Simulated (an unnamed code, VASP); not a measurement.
# CaF2 (Fluorite): VASP beside the unnamed code

Aim: how closely do two programs agree when they are given the same cell, functional and k mesh? The cell is taken from a series of VASP runs on this material, whose earlier steps may have relaxed, scaled or displaced it; both programs get it as it stands.

Calculated with the unnamed code; plane waves, with VASP 6.6.1 beside it; relaxation of cell and atoms at r2SCAN and relaxation of cell and atoms at HSE06.

## Step 1: Starting point

Symmetry: Fm-3m, No. 225, cubic system. Conventional cell: a = 5.462 Å, b = 5.462 Å, c = 5.462 Å, α = 90.00°, β = 90.00°, γ = 90.00°. Nearest to Ca lie 8 F at 2.37 Å. Nearest to F lie 4 Ca at 2.37 Å. Farther neighbours and most contacts between anions are not listed.

Structure file:

```cif
data_structure
_symmetry_space_group_name_H-M 'Fm-3m'
_symmetry_Int_Tables_number 225
_cell_length_a 5.4620
_cell_length_b 5.4620
_cell_length_c 5.4620
_cell_angle_alpha 90.000
_cell_angle_beta 90.000
_cell_angle_gamma 90.000
_cell_volume 162.95
loop_
_atom_site_label
_atom_site_type_symbol
_atom_site_symmetry_multiplicity
_atom_site_Wyckoff_symbol
_atom_site_fract_x
_atom_site_fract_y
_atom_site_fract_z
_atom_site_occupancy
Ca1 Ca 4 a 0.00000 0.00000 0.00000 1
F1 F 8 c 0.25000 0.25000 0.75000 1
```

## Step 2: VASP: relaxation of cell and atoms, r2SCAN

The relaxed volume is the usual yardstick between codes: its relative difference is about their pressure difference at one cell divided by the bulk modulus.

Lines of VASP's logs that name or quote its potential files are left out.

INCAR reads:

```
SYSTEM = CaF2
PREC = Accurate
ENCUT = 520
EDIFF = 1E-06
NELM = 100
ISMEAR = 0
SIGMA = 0.03
LREAL = .FALSE.
ALGO = Normal
METAGGA = R2SCAN
LASPH = .TRUE.
NBANDS = 18
LORBIT = 11
LWAVE = .FALSE.
LCHARG = .FALSE.
KPAR = 2
IBRION = 2
NSW = 50
ISIF = 3
EDIFFG = -0.01
```

POSCAR reads:

```
CaF2
1.0
    0.0000000000      2.7310000000      2.7310000000
    2.7310000000      0.0000000000      2.7310000000
    2.7310000000      2.7310000000      0.0000000000
Ca F
1 2
Direct
    0.0000000000      0.0000000000      0.0000000000
    0.7500000000      0.7500000000      0.7500000000
    0.2500000000      0.2500000000      0.2500000000
```

KPOINTS reads:

```
Automatic mesh
0
Gamma
8 8 8
0 0 0
```

The projector-augmented-wave data sets are Ca_sv and F (PBE family, release 64).

Command:

```sh
$ mpirun -np 2 vasp_std
```

Numbers of over 12 decimals in the logs are rounded to 6 here.

The log of the run:

```text
[banner, memory and clock lines left out]
running    2 mpi-ranks, on    1 nodes
 distrk:  each k-point on    1 cores,    2 groups
 distr:  one band on    1 cores,    1 groups

 POSCAR found type information on POSCAR CaF
 POSCAR found :  2 types and       3 ions
|                                                                             |
|               ----> ADVICE to this user running VASP <----                  |
|                                                                             |
|     You enforced a specific xc type in the INCAR file but a different       |
|     [... a line on the potential file left out ...]
|     I HOPE YOU KNOW WHAT YOU ARE DOING!                                     |
|                                                                             |

 LDA part: xc-table for (None), standard interpolation
 POSCAR, INCAR and KPOINTS ok, starting setup
 FFT: planning ... GRIDC
 FFT: planning ... GRID_SOFT
 FFT: planning ... GRID
 WAVECAR not read
 entering main loop
       N       E                     dE             d eps       ncg     rms          rms(c)
DAV:   1     0.212180689325E+03    0.21218E+03   -0.13999E+04  1044   0.138E+03
DAV:   2    -0.216515113304E+02   -0.23383E+03   -0.22793E+03  1246   0.372E+02
DAV:   3    -0.333458225701E+02   -0.11694E+02   -0.11637E+02  1196   0.889E+01
DAV:   4    -0.337597725016E+02   -0.41395E+00   -0.41353E+00  1714   0.132E+01
DAV:   5    -0.337639143377E+02   -0.41418E-02   -0.41415E-02  1256   0.131E+00    0.703E+00
DAV:   6    -0.259190703078E+02    0.78448E+01   -0.27591E+00  1392   0.157E+01    0.302E+00
DAV:   7    -0.259475884016E+02   -0.28518E-01   -0.10695E+00  1178   0.748E+00    0.204E+00
DAV:   8    -0.259861471616E+02   -0.38559E-01   -0.56995E-01  1078   0.616E+00    0.136E+00
DAV:   9    -0.259494488864E+02    0.36698E-01   -0.20915E-01  1102   0.348E+00    0.996E-02
DAV:  10    -0.259497428520E+02   -0.29397E-03   -0.54267E-03  1468   0.744E-01    0.130E-01
DAV:  11    -0.259496648047E+02    0.78047E-04   -0.24878E-03  1080   0.384E-01    0.452E-02
DAV:  12    -0.259496230863E+02    0.41718E-04   -0.20386E-04  1226   0.116E-01    0.460E-03
DAV:  13    -0.259496230029E+02    0.83395E-07   -0.11481E-05  1296   0.277E-02    0.461E-03
DAV:  14    -0.259496223270E+02    0.67589E-06   -0.13989E-06   656   0.910E-03
   1 F= -.25949622E+02 E0= -.25949622E+02  d E =-.259496E+02
 curvature:   0.00 expect dE= 0.000E+00 dE for cont linesearch  0.000E+00
 trial: gam= 0.00000 g(F)=  0.151E-48 g(S)=  0.915E-03 ort = 0.000E+00 (trialstep = 0.100E+01)
 search vector abs. value=  0.915E-03
 bond charge predicted
       N       E                     dE             d eps       ncg     rms          rms(c)
DAV:   1    -0.259596476173E+02   -0.10025E-01   -0.22311E-01  1132   0.459E+00    0.737E-01
DAV:   2    -0.259509507275E+02    0.86969E-02   -0.34218E-02  1104   0.147E+00    0.195E-01
DAV:   3    -0.259501172835E+02    0.83344E-03   -0.13602E-03  1396   0.413E-01    0.775E-02
DAV:   4    -0.259499768070E+02    0.14048E-03   -0.71992E-04  1658   0.225E-01    0.218E-02
DAV:   5    -0.259499782468E+02   -0.14398E-05   -0.96019E-06  1174   0.307E-02    0.207E-02
DAV:   6    -0.259500063048E+02   -0.28058E-04   -0.22062E-05  1678   0.429E-02    0.470E-03
DAV:   7    -0.259500084134E+02   -0.21086E-05   -0.14504E-06  1094   0.112E-02    0.280E-03
DAV:   8    -0.259500095617E+02   -0.11483E-05   -0.48862E-07   728   0.436E-03    0.171E-03
DAV:   9    -0.259500099893E+02   -0.42753E-06   -0.28768E-07   528   0.383E-03
   2 F= -.25950010E+02 E0= -.25950010E+02  d E =-.387662E-03
 trial-energy change:   -0.000388  1 .order   -0.000393   -0.000915    0.000129
 step:   0.8734(harm=  0.8767)  dis= 0.00000  next Energy=   -25.950018 (dE=-0.396E-03)
 reached required accuracy - stopping structural energy minimisation
```

OUTCAR, selected parts (step 2):

```text
ion  position               nearest neighbor table
   1  0.000  0.000  0.000-   2 2.37   2 2.37   2 2.37   2 2.37   3 2.37   3 2.37   3 2.37   3 2.37

  LATTYP: Found a face centered cubic cell.
 ALAT       =     5.4620000000

 Subroutine GETGRP returns: Found 48 space group operations
 (whereof 48 operations were pure point group operations)

The static configuration has the point symmetry O_h .

 Found     29 irreducible k-points:

   k-points           NKPTS =     29   k-points in BZ     NKDIM =     29   number of bands    NBANDS=     18

   dimension x,y,z NGX =    30 NGY =   30 NGZ =   30
   dimension x,y,z NGXF=    60 NGYF=   60 NGZF=   60

   ENCUT  =  520.0 eV  38.22 Ry    6.18 a.u.   7.18  7.18  7.18*2*pi/ulx,y,z

   NELECT =      24.0000    total number of electrons

 k-points in reciprocal lattice and weights: Automatic mesh
   0.00000000  0.00000000  0.00000000       0.002
   0.12500000  0.00000000  0.00000000       0.016
   0.25000000  0.00000000  0.00000000       0.016
   0.37500000  0.00000000  0.00000000       0.016
   0.50000000  0.00000000  0.00000000       0.008
   0.12500000  0.12500000  0.00000000       0.012
   0.25000000  0.12500000  0.00000000       0.047
   0.37500000  0.12500000  0.00000000       0.047
   0.50000000  0.12500000  0.00000000       0.047
[...]
-0.37500000  0.50000000  0.12500000       0.023
  -0.25000000  0.50000000  0.25000000       0.012

 average (electrostatic) potential at core
       1 -49.6984       2 -81.2458       3 -81.2458

 E-fermi :  -1.3438

 k-point     1 :       0.0000    0.0000    0.0000
  band No.  band energies     occupation
    ...
      8      -3.6245      2.00000
      9      -3.6245      2.00000
     10      -1.7640      2.00000
     11      -1.7640      2.00000
     12      -1.7640      2.00000
     13       6.4806      0.00000
     14       8.5240      0.00000
     15       8.5240      0.00000
     16      10.7045      0.00000
     17      10.7046      0.00000
    ...

 k-point     2 :       0.1250    0.0000    0.0000
  band No.  band energies     occupation
    ...
      8      -3.5538      2.00000
      9      -3.4967      2.00000
     10      -1.9396      2.00000
     11      -1.8347      2.00000
     12      -1.8347      2.00000
     13       6.8761      0.00000
     14       8.5530      0.00000
     15       8.5530      0.00000
     16      10.5511      0.00000
     17      10.6629      0.00000
    ...

 k-point     3 :       0.2500    0.0000    0.0000
  band No.  band energies     occupation
    ...
      8      -3.3678      2.00000
      9      -3.1943      2.00000
     10      -2.3116      2.00000
     11      -2.0158      2.00000
     12      -2.0158      2.00000
     13       7.7761      0.00000
     14       8.6228      0.00000
     15       8.6228      0.00000
     16      10.2963      0.00000
     17      10.5630      0.00000
    ...

  Total        0.0193584      0.0193584      0.0193584     -0.0000000      0.0000000      0.0000000
  in kB        0.7664324      0.7664324      0.7664324     -0.0000000      0.0000000      0.0000000
  external PRESSURE =       0.7664324 kB  Pullay stress =       0.0000000 kB

  energy-cutoff  :      520.00
  volume of cell :       40.47
      direct lattice vectors                 reciprocal lattice vectors
    -0.000000000  2.724953358  2.724953358    -0.183489379  0.183489379  0.183489379
     2.724953358  0.000000000  2.724953358     0.183489379 -0.183489379  0.183489379
     2.724953358  2.724953358 -0.000000000     0.183489379  0.183489379 -0.183489379

 POSITION                                       TOTAL-FORCE (eV/Angst)
 -----------------------------------------------------------------------------------
      2.72495      0.00000      2.72495        -0.000000     -0.000000     -0.000000
      4.08743      4.08743      4.08743        -0.000000      0.000000      0.000000
      1.36248      1.36248      1.36248         0.000000     -0.000000     -0.000000
 -----------------------------------------------------------------------------------
    total drift:                                0.000000     -0.000000      0.000000

  FREE ENERGIE OF THE ION-ELECTRON SYSTEM (eV)
  ---------------------------------------------------
  free  energy   TOTEN  =       -25.9500099893 eV

  energy  without entropy=      -25.9500099893  energy(sigma->0) =      -25.95000999

 reached required accuracy - stopping structural energy minimisation

 total charge
# of ion       s       p       d       tot
------------------------------------------
    1        2.018   5.871   0.199   8.088
    2        1.737   4.418   0.000   6.155
    3        1.737   4.418   0.000   6.155
--------------------------------------------------
tot          5.492  14.708   0.199  20.398

[... 3 further parts left out ...]
```

CONTCAR:

```
CaF2
   1.00000000000000
    -0.0000000000000000    2.7249533577350546    2.7249533577350546
     2.7249533577350546    0.0000000000000000    2.7249533577350546
     2.7249533577350546    2.7249533577350546   -0.0000000000000000
  Ca              F
     1     2
Direct
     0.0000000000000000    1.0000000000000000    0.0000000000000000
     0.7500000000000000    0.7500000000000000    0.7500000000000000
     0.2500000000000000    0.2500000000000000    0.2500000000000000
```

## Step 3: unnamed code: relaxation of cell and atoms, r2SCAN

The unnamed code runs on its default PAW (the set named soft_2) files.

The same cell, functional, mesh and smearing now go to the unnamed code, which takes its cutoff from its data sets.

input.yaml reads:

```yaml
crystal:
  lattice:
    - [0.0, 2.731, 2.731]
    - [2.731, 0.0, 2.731]
    - [2.731, 2.731, 0.0]
  atoms:
    - { symbol: Ca, position: [0.0, 0.0, 0.0] }
    - { symbol: F, position: [0.75, 0.75, 0.75] }
    - { symbol: F, position: [0.25, 0.25, 0.25] }
hamiltonian:
  xc: r2scan
  pseudopotentials: { kind: paw }
kpoints:
  mp_grid: { grid: [8, 8, 8] }
scf:
  occupations: { method: gaussian, width: 0.03 }
relax:
  f_tol: 0.01
  max_steps: 60
  cell: { stress_tol: 0.05 }
output:
  forces: true
  stress: true
```

Command:

```sh
$ dft run input.yaml --threads 4 --pin off --max-ram 9216MiB --backend cpu --events-out ev --progress --plain --runs-dir out
```

The log of the run:

```text
Engine: dft, x86_64-unknown-linux-gnu
Pseudopotentials: kind: paw
Pseudopotential: Ca, paw, valence charge 10, recommended cutoff 500 eV (meta_gga), Ca.paw
Pseudopotential: F, paw, valence charge 7, recommended cutoff 500 eV (meta_gga), F.paw
Functional definition: r2SCAN
  parameter k0 = 0.174
  parameter k1 = 0.065
  parameter a1 = 4.9479
  exchange = r2scan_x(k0 = k0, k1 = k1, a1 = a1)
  correlation = r2scan_c
Crystal: 3 atoms, lattice volume = 40.738 Å³
Basis set: ecut = 500 eV, 1037 PW (Γ), exchange–correlation on 120×120×120 points (64 copies of the dense FFT grid, shifted against one another)
Bands: 16, of which v1, the nominal top of the filled ones, is band 12 counted from 1 (11 counted from 0)
Symmetry: 48 space group operations
Space group: Fm-3m (ITA 225), of the structure as read, at distance tolerance 3.4e-5 Å
k-points: 29 of 512
Non-local potential: Ca, projectors of the file, l = 0: 3, l = 1: 2, l = 2: 2
Non-local potential: F, projectors of the file, l = 0: 2, l = 1: 2, l = 2: 1
PAW form: soft (Blöchl's): semilocal exchange-correlation on the pseudo side does not see the compensation charge
PAW frozen core: Ca, regenerated for the run's functional (the file was generated under x = pbe(κ = 0.804, μ = 0.219515), c = pbe(β = 0.066725))
PAW frozen core: F, regenerated for the run's functional (the file was generated under x = pbe(κ = 0.804, μ = 0.219515), c = pbe(β = 0.066725))
PAW one-centre angular grid: Ca, 302 points (default); XC on 160 Gauss nodes
PAW one-centre angular grid: F, 302 points (default); XC on 160 Gauss nodes
Initial density: superposition of atomic densities (neutral atoms: chi_scale 0, normalization atom), corrected by the library's trained network
Initial wavefunctions: pseudopotential atomic-orbital guess
Functional: x = r2scan, c = r2scan; τ floored in thin density (d = 2e-4 eV/Å³)
SCF iter   1: F=—  HF=-3448.048359 eV  |F-HF|=—  |Δ(HF+E_count)|=         —  Δρ=1.01e-2  dr2=4.00e-2  dr2_τ=6.92e-2  ethr=1.77e-3  ⟨swp⟩=6.9  Hψ=2875  notcnv=0
preconditioner: auto → none  [insulator: Δε(μ)=8.241 eV  Ē_g=19.778 eV  σ=0.030 eV  W_gap=1.00  n_scr=14 (ndim 8)  ℏωp=27.3 eV  f_vac=0.116  D(μ)=0.00/eV (n_scr^D=0)  ε∞_Penn≈2.9]
SCF iter   2: F=—  HF=-3448.119194 eV  |F-HF|=—  |Δ(HF+E_count)|=   7.08e-2  Δρ=6.26e-3  dr2=5.17e-3  dr2_τ=1.52e-3  ethr=1.67e-4  ⟨swp⟩=3.0  Hψ=1209  notcnv=0
SCF iter   3: F=—  HF=-3448.117977 eV  |F-HF|=—  |Δ(HF+E_count)|=   1.22e-3  Δρ=1.79e-3  dr2=5.02e-4  dr2_τ=1.07e-4  ethr=2.15e-5  ⟨swp⟩=2.0  Hψ=883  notcnv=0
SCF iter   4: F=—  HF=-3448.117926 eV  |F-HF|=—  |Δ(HF+E_count)|=   5.10e-5  Δρ=4.01e-4  dr2=1.75e-5  dr2_τ=7.26e-6  ethr=2.09e-6  ⟨swp⟩=2.0  Hψ=672  notcnv=0
SCF iter   5: F=—  HF=-3448.117930 eV  |F-HF|=—  |Δ(HF+E_count)|=   3.91e-6  Δρ=3.61e-5  dr2=1.43e-7  dr2_τ=4.74e-8  ethr=7.29e-8  ⟨swp⟩=2.0  Hψ=775  notcnv=0
SCF iter   6: F=-3448.117930 eV  HF=-3448.117930 eV  |F-HF|=5.78e-11  |Δ(HF+E_count)|=   1.40e-7  Δρ=2.16e-6  dr2=6.21e-10  dr2_τ=1.51e-10  ethr=4.17e-10  ⟨swp⟩=4.0  Hψ=1500  notcnv=0
SCF 1 converged in 6 iterations: F = -3448.117930 eV  dr2 = 6.21e-10
  greatest PAW one-centre occupation: 0.995 electrons in one spin orbital (limit 2), on the Ca atom at site 0 (counted from 0), in its partial waves of l = 0
relax step   1: F+E_penalty+E_count = -3448.11793038 eV  Δ(F+E_penalty+E_count) = +0.000e0 eV  max|allowed force component| = 6.168e-18 eV/Å  Δτ_max = 0.0000 Å  P = -1.093 GPa  Ω = 40.738 Å³  (6 SCF iters, dr2 threshold 1.00e-7 eV, accepted)
[...]
relax step   2: F+E_penalty+E_count = -3448.11996988 eV  Δ(F+E_penalty+E_count) = -2.040e-3 eV  max|allowed force component| = 1.311e-17 eV/Å  Δτ_max = 0.0000 Å  P = -0.163 GPa  Ω = 40.299 Å³  energy of the carried Pulay correction = +3.068e-4 eV  (5 SCF iters, dr2 threshold 3.00e-7 eV, accepted)
[...]
relax step   3: F+E_penalty+E_count = -3448.12006188 eV  Δ(F+E_penalty+E_count) = -9.200e-5 eV  max|allowed force component| = 4.626e-18 eV/Å  Δτ_max = 0.0000 Å  P = +0.003 GPa  Ω = 40.223 Å³  energy of the carried Pulay correction = +3.606e-4 eV  (4 SCF iters, dr2 threshold 6.67e-8 eV, accepted)
[...]
relax step   4: F+E_penalty+E_count = -3448.11967078 eV  Δ(F+E_penalty+E_count) = +3.911e-4 eV  max|allowed force component| = 1.041e-17 eV/Å  Δτ_max = 0.0000 Å  P = +0.014 GPa  Ω = 40.223 Å³  stress off target by 1.41e-2 GPa  SCF on the basis re-selected at this cell (its energy is not comparable with the rows above)  (5 SCF iters)
basis re-selected at this cell: Δ(F+E_penalty+E_count) = +3.911e-4 eV, ΔP = +0.011 GPa vs the last step (what re-selecting the basis moved, of the pressure what is left beyond the Pulay correction that the steps carried, after the strain that the cell walked since its last selection, with what the two solves' SCF thresholds leave and, on support functions, any second-order correction that the steps lacked; it is no m [...]
SCF converged after 5 iterations
Free energy (F): -3448.119671 eV
Harris-Foulkes:  -3448.119671 eV  (|F-HF|=5.46e-12)
Internal energy: -3448.119671 eV  (E = F + TS)
E sigma→0 (E₀):  -3448.119671 eV
Fermi energy:    6.884711 eV
--- Per-component energies (eV) ---
  E_band       = -206.273861
  E_kinetic    = 697.099352
  E_local      = -1780.105156  (includes V_loc(G=0)·N_el)
  E_nonlocal   = 208.410233
  E_hartree    = 634.558945
  E_xc         = -297.510826
  E_vxc        = -429.501089  (∫ρ·V_xc dr)
  E_paw        = -1269.964097  (= ΣΔE_a)
  E_vpaw       = -200.192750  (= ΣTr[D̂ρ^β])
  E_aug_tail   = 0.002145  (compensation charges beyond the density's cutoff)
  E_vtau       = 28.895497  (kinetic-family band-sum trace: ∫τ·v_τ [+ j·A + Jᵃ·Aᵃ] dr)
  E_ewald      = -1640.326819
  E_core_change = -0.283448  (= ΣΔE_core)
  E_smearing   = -0.000000  (= −TS)
  E_closure    = -0.000000  (closes the sum)
  Σ components = -3448.119671   (vs F -3448.119671, Δ=0.00e0)
--- Forces (eV/Å), atoms counted from 1 ---
  atom   1  Ca    -0.00000000     0.00000000    -0.00000000
  atom   2  F     -0.00000000    -0.00000000     0.00000000
  atom   3  F      0.00000000     0.00000000    -0.00000000
  max |Σ_I F_I| component: 6.94e-18 eV/Å
--- Stress (GPa, compression-positive) ---
        0.014060      -0.000000      -0.000000
       -0.000000       0.014060      -0.000000
       -0.000000       0.000000       0.014060
  P = ⅓ Tr σ = 0.0141 GPa (0.141 kbar)
--- Relaxed structure (3 steps of the walk, 3 accepted, 1 SCFs on fresh bases) ---
  F+E_penalty+E_count = -3448.11967078 eV   max|allowed force component| = 1.041e-17 eV/Å   (the final SCF, on the basis selected at the relaxed cell)
  cell:  # Å, volume = 40.2229 Å³
    - [0, 2.719451, 2.719451]
    - [2.719451, 0, 2.719451]
    - [2.719451, 2.719451, 0]
  atoms:
    - { symbol: Ca, position: [0, 0, 0] }
    - { symbol: F, position: [0.750000, 0.750000, 0.750000] }
    - { symbol: F, position: [0.250000, 0.250000, 0.250000] }
```

Run time: 3.1 s. Hardware: 4 threads of Intel Xeon Platinum 8488C (Sapphire Rapids), shared host; peak memory 0.47 GiB.

## Step 4: Side by side

Known differences besides the potentials themselves: VASP keeps PBE cores, the unnamed code makes them for the functional; both relaxations stop at a tolerance, which leaves soft axes loose, and VASP keeps its plane-wave basis; the cutoff is 500 eV in the unnamed code and 520 eV in VASP; the unnamed code adds a Pulay correction to the stress that steers its cell, VASP none. Total energies have different zeros and are not compared.

Both answers:

| quantity | unnamed code | VASP | difference |
| --- | --- | --- | --- |
| volume (Å³) | 40.22 | 40.47 | -0.60 % |
| edge a after relaxation, in the typed setting (Å) | 3.846 | 3.854 | -0.20 % |

The walks stopped with 0.01 GPa left in the unnamed code and 0.08 GPa in VASP; each walk ends within a tolerance, so the volume difference is uncertain by about these residues over the bulk modulus, most in soft cells.

(Continued in part 2 of 2.)

[Lines on the potential files, build, host, timing and source positions are cut from VASP's logs without a mark.]

[Logs are printed without paths, hosts, clocks, repeated set-up lines and the standing remarks that a program may print on its own settings, such as how far it seeks lower states.]

[Hosts, paths, dates, database ids (printed as entryN), source tags and the programs' standing remarks are cut or masked in the printed files.]
